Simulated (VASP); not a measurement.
# LiAg3 (Pm-3m) in VASP: single point with PBEsol

Aim: the single point of LiAg3 with PBEsol.

Program: VASP 6.6.1. These are calculated values, not measurements. Logs are shortened: lines on timing, memory, paths and dates and some standing lists are left out, and cuts for length are marked.

**1. The cell of the first run**

The structure is cubic, space group Pm-3m (No. 221). Conventional cell: a = 4.045 Å, b = 4.045 Å, c = 4.045 Å, α = 90.00°, β = 90.00°, γ = 90.00°. Within 3.8 Å of Li (site symmetry m-3m) lie 12 Ag at 2.86 Å. Ag (site symmetry 4/mmm) has 4 Li at 2.86 Å and 8 Ag at 2.86 Å within 3.8 Å.

**2. Single point, PBEsol**

File INCAR:

```
  PREC = Accurate
  ENCUT = 750
  EDIFF = 1E-6
  ISMEAR = -1
  SIGMA = 0.1
  LREAL = False
  LASPH = True
  NELM = 120
  ALGO = Normal
  ISIF = 2
  LWAVE = False
  LCHARG = True
  GGA = PS
  LELF = True
  LVHAR = True
  NBANDS = 26
  GGA_COMPAT = False
```

File KPOINTS:

```
regular mesh
0
Gamma
  6 6 6
```

File POSCAR:

```
LiAg3
1.0
    4.0451280000      0.0000000000      0.0000000000
    0.0000000000      4.0451280000      0.0000000000
    0.0000000000      0.0000000000      4.0451280000
Li Ag
1 3
Direct
    0.0000000000      0.0000000000      0.0000000000
    0.0000000000      0.5000000000      0.5000000000
    0.5000000000      0.0000000000      0.5000000000
    0.5000000000      0.5000000000      0.0000000000
```

Potentials or basis: VASP PAW PBE potentials, release 64 (Li_sv, Ag).

On the command line:

```console
$ cat potpaw_PBE.64/Li_sv/POTCAR potpaw_PBE.64/Ag/POTCAR > POTCAR
$ mpirun -np 1 vasp_std > vasp.out
```

OUTCAR:

```text
PREC = Accurate
   ENCUT = 750
   EDIFF = 1E-6
   ISMEAR = -1
   LREAL = False
   LASPH = True
   NELM = 120
   ISIF = 2
   GGA = PS

 ion  position               nearest neighbor table
   1  0.000  0.000  0.000-   2 2.86   3 2.86   4 2.86   2 2.86   3 2.86   2 2.86   4 2.86   2 2.86
                             3 2.86   4 2.86   3 2.86   4 2.86
   2  0.000  0.500  0.500-   1 2.86   3 2.86   4 2.86   1 2.86   4 2.86   1 2.86   3 2.86   1 2.86
                             3 2.86   4 2.86   4 2.86   3 2.86
   3  0.500  0.000  0.500-   1 2.86   2 2.86   4 2.86   1 2.86   4 2.86   2 2.86   4 2.86   4 2.86
                             1 2.86   2 2.86   1 2.86   2 2.86
   4  0.500  0.500  0.000-   1 2.86   2 2.86   3 2.86   2 2.86   3 2.86   1 2.86   3 2.86   3 2.86
                             1 2.86   2 2.86   2 2.86   1 2.86

  LATTYP: Found a simple cubic cell.
 ALAT       =     4.0451280000

  Lattice vectors:

 A1 = (   4.0451280000,   0.0000000000,   0.0000000000)
 A2 = (   0.0000000000,   4.0451280000,   0.0000000000)
 A3 = (   0.0000000000,   0.0000000000,   4.0451280000)

Analysis of symmetry for initial positions (statically):
=====================================================================
 Subroutine PRICEL returns:
 Original cell was already a primitive cell.

 Routine SETGRP: Setting up the symmetry group for a
 simple cubic supercell.

 Subroutine GETGRP returns: Found 48 space group operations
 (whereof 48 operations were pure point group operations)
 out of a pool of 48 trial point group operations.

The static configuration has the point symmetry O_h .

Analysis of symmetry for dynamics (positions and initial velocities):
=====================================================================
 Subroutine PRICEL returns:
 Original cell was already a primitive cell.

 Routine SETGRP: Setting up the symmetry group for a
 simple cubic supercell.

 Subroutine GETGRP returns: Found 48 space group operations
 (whereof 48 operations were pure point group operations)
 out of a pool of 48 trial point group operations.

The dynamic configuration has the point symmetry O_h .

 Subroutine INISYM returns: Found 48 space group operations
 (whereof 48 operations are pure point group operations),
 and found     1 'primitive' translations

[... 80 lines left out ...]
   ions per type =               1   3
   NGX,Y,Z   is equivalent  to a cutoff of  14.80, 14.80, 14.80 a.u.
   NGXF,Y,Z  is equivalent  to a cutoff of  29.59, 29.59, 29.59 a.u.
 SYSTEM =  unknown system
   PREC   = accura    normal or accurate (medium, high low for compatibility)
   ISTART =      0    job   : 0-new  1-cont  2-samecut
   ICHARG =      2    charge: 1-file 2-atom 10-const
   ISPIN  =      1    spin polarized calculation?
   LNONCOLLINEAR =      F non collinear calculations
   LSORBIT =      F    spin-orbit coupling
   LASPH  =      T    aspherical Exc in radial PAW
   ENCUT  =  750.0 eV  55.12 Ry    7.42 a.u.   9.03  9.03  9.03*2*pi/ulx,y,z
   NELM   =    120;   NELMIN=  2; NELMDL= -5     # of ELM steps
   EDIFF  = 0.1E-05   stopping-criterion for ELM
   LREAL  =      F    real-space projection
[... 7 lines left out ...]
   TEBEG  =    0.0;   TEEND  =   0.0 temperature during run
   PSTRESS=    0.0 pullay stress
   NELECT =      36.0000    total number of electrons
   NUPDOWN=      -1.0000    fix difference up-down
   EMIN   =  10.00;   EMAX   =-10.00  energy-range for DOS
   EFERMI =   0.00;   METHOD = LEGACY
   ISMEAR =    -1;   SIGMA  =   0.10  broadening in eV -4-tet -1-fermi 0-gaus
   EFERMI_NEDOS =   21; number of points for ismear=-14 and -15
   IALGO  =     38    algorithm
   IMIX   =      4    mixing-type and parameters
     AMIX     =   0.40;   BMIX     =  1.00
     AMIX_MAG =   1.60;   BMIX_MAG =  1.00
  volume/ion in A,a.u.               =      16.55       111.67
  Fermi-wavevector in a.u.,A,eV,Ry     =   1.336319  2.525276 24.296574  1.785748
  Thomas-Fermi vector in A             =   2.464955
   LORBIT       =      0    0 simple, 1 ext, 2 COOP (PROOUT), +10 PAW based schemes
   GGA     = PS    functional components
   LHFCALC =     F    Hartree Fock is set to
   AEXX    =    0.0000 exact exchange contribution
   IVDW    =     0    specifies the selected vdW correction
   LEPSILON=     F    determine dielectric tensor
   LRPA    =     F    only Hartree local field effects (RPA)
 non-spin polarized calculation
  energy-cutoff  :      750.00
  volume of cell :       66.19
 maximum number of plane-waves:      3136
   NGX = 19   NGY = 19   NGZ = 19

 number of electron      35.9999998 magnetization

 Free energy of the ion-electron system (eV)
  ---------------------------------------------------
  ext. energy  EPLUGINS =         0.00000000
  ---------------------------------------------------
  free energy    TOTEN  =       -12.40874968 eV

  energy without entropy =      -12.35702524  energy(sigma->0) =      -12.38288746

 E-fermi :   6.6140     XC(G=0): -11.3812

 val. band max:        6.5761608170   @ k =   0.5000   0.5000   0.1667
 cond. band min:       6.6405242937   @ k =   0.5000   0.5000   0.0000
 fundamental gap:      0.0643634767
 Fermi energy:         6.6139801004

 k-point     1 :       0.0000    0.0000    0.0000
  band No.  band energies     occupation
      1     -38.4847      2.00000
      2      -0.5819      2.00000
      3       0.4247      2.00000
      4       0.7588      2.00000
      5       0.7588      2.00000
      6       0.7588      2.00000
[... 569 lines left out ...]
     25      21.8618      0.00000
     26      21.8618      0.00000

------------------------ aborting loop because EDIFF is reached ----------------------------------------

  FORCE on cell =-STRESS in cart. coord.  units (eV):
  Direction    XX          YY          ZZ          XY          YZ          ZX
  --------------------------------------------------------------------------------------
  -------------------------------------------------------------------------------------
  Total       -1.1465513     -1.1465513     -1.1465513      0.0000000      0.0000000      0.0000000
  in kB      -27.7528288    -27.7528288    -27.7528288      0.0000000      0.0000000      0.0000000
  external PRESSURE =     -27.7528288 kB  Pullay stress =       0.0000000 kB

 VOLUME and BASIS-vectors are now :
 -----------------------------------------------------------------------------
  energy-cutoff  :      750.00
  volume of cell :       66.19
      direct lattice vectors                 reciprocal lattice vectors
     4.045128000  0.000000000  0.000000000     0.247210966  0.000000000  0.000000000
     0.000000000  4.045128000  0.000000000     0.000000000  0.247210966  0.000000000
     0.000000000  0.000000000  4.045128000     0.000000000  0.000000000  0.247210966

 POSITION                                       TOTAL-FORCE (eV/Angst)
 -----------------------------------------------------------------------------------
      0.00000      0.00000      0.00000         0.000000      0.000000      0.000000
      0.00000      2.02256      2.02256         0.000000      0.000000      0.000000
      2.02256      0.00000      2.02256         0.000000      0.000000      0.000000
      2.02256      2.02256      0.00000         0.000000      0.000000      0.000000
 -----------------------------------------------------------------------------------
    total drift:                                0.000000      0.000000      0.000000

  FREE ENERGIE OF THE ION-ELECTRON SYSTEM (eV)
  ---------------------------------------------------
  free  energy   TOTEN  =       -12.4087496754 eV

  energy  without entropy=      -12.3570252438  energy(sigma->0) =      -12.38288746
```

Wall time 46 s (1 thread of Intel Xeon (Emerald Rapids), shared host); peak memory 0.23 GiB.

What came out:

- Free energy: -12.4087 eV
- Pressure: -2.8 GPa
- Band gap on the k mesh: zero (bands 18 and 19 overlap by 2.08 eV)

Caveat: the PAW data sets were made with another functional, which shifts forces and pressure a little.

The gap in the log of VASP goes by the Fermi energy; the results here count the filled bands.